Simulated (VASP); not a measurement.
Write the native input for VASP 6.6.1 that does the following.

```
Task                   : single point
Functional             : PBE
Potentials or basis    : VASP PAW PBE potentials, release 64 (Pd, Mn_pv)
Cutoff                 : 520 eV
k mesh                 : 9 × 9 × 1
Occupations            : fermi-dirac, width 0.05 eV
Spin                   : collinear spin, ferromagnetic start
Starting moments       : [0.0, 0.0, 0.0, 0.0, 4.0, 4.0, 4.0, 4.0] μB
Dipole correction      : yes
Further INCAR settings : ALGO = Normal; EDIFF = 1e-07; NBANDS = 60
```

The structure of MnPd lies in POSCAR:

```
MnPd
1.0
    3.1101250800      0.0000000000      0.0000000000
    0.0000000000      3.1101250800      0.0000000000
    0.0000000000      0.0000000000     25.8854377800
Pd Mn
4 4
Direct
    0.5000000000      0.5000000000      0.2897381943
    0.5000000000      0.5000000000      0.4098877975
    0.5000000000      0.5000000000      0.5300374008
    0.5000000000      0.5000000000      0.6501870041
    0.0000000000      0.0000000000      0.3498129959
    0.0000000000      0.0000000000      0.4699625992
    0.0000000000      0.0000000000      0.5901122025
    0.0000000000      0.0000000000      0.7102618057
```

The cell isn't the ideal one: the (1 0 0) slab of MnPd, cut from the database cell, not relaxed.

One way to write it, as run:

INCAR

```
SYSTEM = MnPd
PREC = Accurate
ENCUT = 520
EDIFF = 1E-7
ISMEAR = -1
SIGMA = 0.05
LREAL = .FALSE.
LASPH = .TRUE.
NELM = 150
ALGO = Normal
ISIF = 2
LWAVE = .FALSE.
LCHARG = .TRUE.
ISPIN = 2
MAGMOM = 0 0 0 0 4 4 4 4
LORBIT = 11
LMAXMIX = 4
LDIPOL = .TRUE.
IDIPOL = 3
DIPOL = 0.5 0.5 0.500
GGA = PE
LELF = .TRUE.
LVHAR = .TRUE.
LVACPOTAV = .TRUE.
NBANDS = 60
```

KPOINTS

```
Automatic mesh
0
G
  9 9 1
  0 0 0
```

Potentials or basis: VASP PAW PBE potentials, release 64 (Pd, Mn_pv).

Command:

```sh
$ cat potpaw_PBE.64/Pd/POTCAR potpaw_PBE.64/Mn_pv/POTCAR > POTCAR
$ mpirun -np 1 vasp_std > vasp.out
```

It gave:

```json
{
  "Largest force": "0.779 eV/Å",
  "Band gap on the k mesh": "none (metal or under the smearing width)",
  "Net moment": "18.19 μB per cell",
  "Site moments": "Pd +0.31, +0.34, +0.28; Mn +3.98, +3.95, +3.93, +4.14 μB",
  "Valence electrons inside the program's atomic spheres": "Pd 9.25, 9.51, 9.52; Mn 11.44, 11.46, 11.36",
  "Work function of the upper face": "3.39 eV",
  "Work function of the lower face": "4.73 eV"
}
```

It took 20 min on 1 thread of Intel(R) Xeon(R) 6975P-C (Granite Rapids), with other jobs on the host, peak memory 0.61 GiB.
